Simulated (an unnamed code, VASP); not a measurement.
# Cr (Chromium) in two plane-wave programs, part 2 of 2

One calculation is typed for both programs; each brings its own data sets and cutoff. How far apart do they land?

VASP 6.6.1 and the unnamed code.

So far. Step 2 (unnamed code: single point, PBE with D3(BJ)): The run ends at a pressure of -15.33 GPa.

## (6) VASP: band structure, PBE with D3(BJ)

Level of this step: PBE with D3(BJ), spin-polarised from an antiferromagnetic start; plane waves and PAW (Cr_pv) (VASP).

With cell and atoms fixed, the geometry can't cause a difference; cores, projectors, grids and the points listed under the comparison can.

Contents of INCAR:

```
SYSTEM = Cr
PREC = Accurate
ENCUT = 400
EDIFF = 1E-06
NELM = 100
ISMEAR = 1
SIGMA = 0.2
LREAL = .FALSE.
ALGO = Normal
GGA = PE
IVDW = 12
NBANDS = 25
ISPIN = 2
MAGMOM = 0.864 -0.864
LASPH = .TRUE.
LMAXMIX = 4
LORBIT = 11
LWAVE = .FALSE.
LCHARG = .FALSE.
KPAR = 4
```

Contents of POSCAR:

```
Cr
1.0
   -2.8251440616      2.8251440616      2.8251440616
    0.0000000000      0.0000000000      2.8251440616
    0.0000000000      2.8251440616      0.0000000000
Cr
2
Direct
    0.0000000000      0.0000000000      0.0000000000
    0.5000000000      0.0000000000      0.0000000000
```

Contents of KPOINTS:

```
Automatic mesh
0
Gamma
9 9 9
0 0 0
```

Contents of KPOINTS_OPT:

```
Line mode
16
Line-mode
Reciprocal
  0.00000000   0.00000000   0.00000000 GAMMA
 -0.50000000   0.00000000  -0.50000000 X

 -0.50000000   0.00000000  -0.50000000 X
 -1.00000000  -0.50000000  -0.50000000 M

 -1.00000000  -0.50000000  -0.50000000 M
  0.00000000   0.00000000   0.00000000 GAMMA

  0.00000000   0.00000000   0.00000000 GAMMA
 -0.50000000  -0.50000000  -0.50000000 R

 -0.50000000  -0.50000000  -0.50000000 R
 -0.50000000   0.00000000  -0.50000000 X

 -1.00000000  -0.50000000  -0.50000000 M
 -0.50000000  -0.50000000  -0.50000000 R
```

The projector-augmented-wave data sets are Cr_pv (PBE family, release 64).

Run with:

```console
mpirun -np 4 vasp_std
```

Numbers of over 12 decimals in the logs are rounded to 6 here.

The log of the run:

```text
[banner, memory and clock lines left out]
running    4 mpi-ranks, on    1 nodes
[...]
LDA part: xc-table for (Slater+PW92), standard interpolation
 POSCAR, INCAR and KPOINTS ok, starting setup
[...]
entering main loop
       N       E                     dE             d eps       ncg     rms          rms(c)
DAV:   1     0.214317544492E+03    0.21432E+03   -0.11034E+04  3524   0.995E+02
DAV:   2    -0.147397307556E+02   -0.22906E+03   -0.21936E+03  3637   0.321E+02
DAV:   3    -0.221270251670E+02   -0.73873E+01   -0.73299E+01  4255   0.681E+01
DAV:   4    -0.221807680780E+02   -0.53743E-01   -0.53650E-01  3815   0.590E+00
[...]
DAV:  15    -0.190277157716E+02   -0.69618E-05   -0.37443E-04  4281   0.978E-02    0.393E-03
DAV:  16    -0.190277181836E+02   -0.24120E-05   -0.42764E-06  3541   0.143E-02    0.250E-03
DAV:  17    -0.190277184944E+02   -0.31080E-06   -0.12697E-06  1777   0.752E-03
   1 F= -.20043232E+02 E0= -.20044183E+02  d E =0.285220E-02  mag=     0.0000
 Start KPOINTS_OPT (optional k-point list driver)
k-point batch [1-35\96]
       N       E                     dE             ncg
DAV:   1    -0.146292363141E+04   -0.23622E+05     3532
DAV:   2    -0.932403796748E+04   -0.78611E+04     3690
DAV:   3    -0.958077392360E+04   -0.25674E+03     4124
DAV:   4    -0.958266704539E+04   -0.18931E+01     3657
DAV:   5    -0.958268870818E+04   -0.21663E-01     4038
DAV:   6    -0.958268911600E+04   -0.40782E-03     3383
DAV:   7    -0.958268912517E+04   -0.91744E-05     3444
DAV:   8    -0.958268912537E+04   -0.19645E-06     2353
[...]
k-point batch [71-96\96]
       N       E                     dE             ncg
DAV:   1     0.924452890289E+04   -0.26463E+05     2656
DAV:   2     0.333215346375E+04   -0.59124E+04     2688
DAV:   3     0.313699667839E+04   -0.19516E+03     3117
DAV:   4     0.313565724709E+04   -0.13394E+01     2707
DAV:   5     0.313564458068E+04   -0.12666E-01     2869
DAV:   6     0.313564437110E+04   -0.20958E-03     2518
DAV:   7     0.313564436685E+04   -0.42511E-05     2191
DAV:   8     0.313564436674E+04   -0.11186E-06     1567
```

Parts of OUTCAR (step 6):

```text
 Edisp (eV)   -1.01551

  Total      -0.00058    -0.00058    -0.00058    -0.00000     0.00000    -0.00000
  in kB      -0.04112    -0.04112    -0.04112    -0.00000     0.00000    -0.00000
  external pressure =       -0.04 kB  Pullay stress =        0.00 kB

 POSITION                                       TOTAL-FORCE (eV/Angst)
 -----------------------------------------------------------------------------------
      0.00000      0.00000      0.00000        -0.000000      0.000000     -0.000000
     -1.41257      1.41257      1.41257         0.000000     -0.000000      0.000000
 -----------------------------------------------------------------------------------
    total drift:                               -0.000000     -0.000000      0.000000

  FREE ENERGIE OF THE ION-ELECTRON SYSTEM (eV)
  ---------------------------------------------------
  free  energy   TOTEN  =       -20.0432320999 eV

  energy  without entropy=      -20.0460842980  energy(sigma->0) =      -20.04418283

 magnetization (x)
# of ion       s       p       d       tot
------------------------------------------
    1        0.011   0.005   0.849   0.864
    2       -0.011  -0.005  -0.849  -0.864
--------------------------------------------------
tot          0.000   0.000  -0.000  -0.000

[... 3 further parts left out ...]
[key lines of the parts left out:]
E-fermi :  11.3246
```

The magnetic state follows from one typed start and may not be the lowest.

## (7) the unnamed code: band structure, PBE with D3(BJ)

The same cell, functional, mesh and smearing now go to the unnamed code, which takes its cutoff from its data sets.

The cell is taken from a series of VASP runs on this material, whose earlier steps may have relaxed, scaled or displaced it; both programs get it as it stands.

Contents of input.yaml:

```yaml
crystal:
  lattice:
    - [-2.8251440616, 2.8251440616, 2.8251440616]
    - [0.0, 0.0, 2.8251440616]
    - [0.0, 2.8251440616, 0.0]
  atoms:
    - { symbol: Cr, position: [0.0, 0.0, 0.0], spin: 0.864 }
    - { symbol: Cr, position: [0.5, 0.0, 0.0], spin: -0.864 }
hamiltonian:
  xc: pbe
  pseudopotentials: { kind: paw }
  dispersion: d3bj
magnetization:
  spin_polarized: true
kpoints:
  mp_grid: { grid: [9, 9, 9] }
  band_path:
    path:
      - [0.0, 0.0, 0.0]
      - [-0.1, 0.0, -0.1]
      - [-0.2, 0.0, -0.2]
      - [-0.3, 0.0, -0.3]
      - [-0.43333, 0.0, -0.43333]
      - [-0.5, 0.0, -0.5]
      - [-0.6, -0.1, -0.5]
      - [-0.7, -0.2, -0.5]
      - [-0.83333, -0.33333, -0.5]
      - [-0.93333, -0.43333, -0.5]
      - [-1.0, -0.5, -0.5]
      - [-0.73333, -0.36667, -0.36667]
      - [-0.53333, -0.26667, -0.26667]
      - [-0.33333, -0.16667, -0.16667]
      - [-0.13333, -0.06667, -0.06667]
      - [-0.03333, -0.03333, -0.03333]
      - [-0.13333, -0.13333, -0.13333]
      - [-0.23333, -0.23333, -0.23333]
      - [-0.33333, -0.33333, -0.33333]
      - [-0.46667, -0.46667, -0.46667]
      - [-0.5, -0.46667, -0.5]
      - [-0.5, -0.36667, -0.5]
      - [-0.5, -0.23333, -0.5]
      - [-0.5, -0.13333, -0.5]
      - [-0.5, -0.03333, -0.5]
      - [-0.96667, -0.5, -0.5]
      - [-0.83333, -0.5, -0.5]
      - [-0.73333, -0.5, -0.5]
      - [-0.63333, -0.5, -0.5]
      - [-0.5, -0.5, -0.5]
    npoints: 1
scf:
  occupations: { method: methfessel_paxton, width: 0.2 }
  n_extra_bands: 9
output:
  forces: true
  stress: true
  eigenvalues: true
```

Run with:

```console
dft run input.yaml --threads 2 --pin off --max-ram 4608MiB --backend cpu --events-out ev --progress --plain --runs-dir out
```

The log of the run:

```text
[...]
Crystal: 2 atoms, lattice volume = 22.549 Å³
Basis set: ecut = 420 eV, 461 PW (Γ), exchange–correlation on 72×40×40 points (8 copies of the dense FFT grid, shifted against one another)
Bands: 23, of which v1, the nominal top of the filled ones, is band 14 counted from 1 (13 counted from 0)
Symmetry: 48 space group operations
[...]
k-point 1 ↑: bands = [... 10 lower, 15.8562, 18.8564, 19.0057, 19.4163, 21.0525, 21.2809, 21.7926, 21.9828, ... 5 higher]
  k-point 2 ↑: bands = [... 10 lower, 16.7959, 18.3585, 18.7491, 19.7504, 20.6914, 20.7471, 20.9219, 21.3526, ... 5 higher]
  k-point 34 ↓: bands = [... 10 lower, 17.6014, 18.7229, 19.2132, 19.2132, 20.1258, 20.1258, 20.2447, 21.3171, ... 5 higher]
[key lines of the parts left out:]
SCF converged after 18 iterations
Magnetization: 0.0000 μB (14.0000 up, 14.0000 down)
Free energy (F): -6756.482470 eV
Fermi energy:    19.994149 eV
P = ⅓ Tr σ = 1.8584 GPa (18.584 kbar)
```

Wall time 5 s (2 threads of Arm Neoverse N1, shared host); peak memory 0.31 GiB.

## (8) Differences

What differs besides the data sets and the points named for the pairs above, as far as they apply: the data sets hold 28 valence electrons in the unnamed code (default PAW (the set named soft_2) files) and 24 in VASP; site moments are counted in spheres of each program's own size. Total energies have different zeros and are not compared.

Both answers:

```tsv
quantity	unnamed code	VASP	difference
pressure (GPa)	1.86	0.00	+1.86
pressure without the unnamed code's Pulay correction (GPa)	1.75	0.00	+1.76
moment on Cr1 (μB)	0.78	0.86	-0.08
moment on Cr2 (μB)	-0.78	-0.86	+0.08
```

The unnamed code's pressure holds a Pulay correction of 0.10 GPa; VASP's holds none.

## (9) Other set-ups

Further runs change the set-up of one program: the unnamed code's method, potentials or start, or VASP's data sets, cutoff or form of LDA. The table gives the unnamed code less VASP for each quantity, since a change that brings one quantity closer may part another. Site moments also change with the sphere that a data set brings.

```tsv
run	pressure (GPa)	moment on Cr1 (μB)	moment on Cr2 (μB)
as above	1.9	-0.082	0.082
The unnamed code's all-electron LAPW method	1.8	-0.039	0.039
The unnamed code's larger PAW set (cutoff 1070 eV)	1.8	-0.074	0.074
norm-conserving potentials (cutoff 1279 eV)	1.7	-0.11	0.11
```

Wall times of the further runs, in the table's order: the unnamed code 22 s, the unnamed code 12 s and the unnamed code 9.1 s, on 2 threads of Arm Neoverse N1, shared host.

## (10) Summary of results

```
difference in pressure (single point, PBE with D3(BJ))   : 1.9 GPa
difference in pressure (band structure, PBE with D3(BJ)) : 1.9 GPa
```

What this shows: The difference in pressure is 1.9 GPa (single point, PBE with D3(BJ)), beyond the 1 GPa picked in this series as the mark of a large difference. For single point, PBE with D3(BJ), no further run moves any of the tabulated differences by more than a quarter of its size. Band structure, PBE with D3(BJ), the unnamed code's all-electron LAPW method: the difference in moment on Cr1 goes from -0.082 to -0.039 μB; the difference in moment on Cr2 goes from 0.082 to 0.039 μB. Band structure, PBE with D3(BJ), norm-conserving potentials (cutoff 1279 eV): the difference in moment on Cr1 goes from -0.082 to -0.11 μB; the difference in moment on Cr2 goes from 0.082 to 0.11 μB. How closely two codes agree says nothing of how well the functional describes the real material.

[Lines on the potential files, build, host, timing and source positions are cut from VASP's logs without a mark.]

[Logs are printed without paths, hosts, clocks, repeated set-up lines and the standing remarks that a program may print on its own settings, such as how far it seeks lower states.]

[Hosts, paths, dates, database ids (printed as entryN), source tags and the programs' standing remarks are cut or masked in the printed files.]
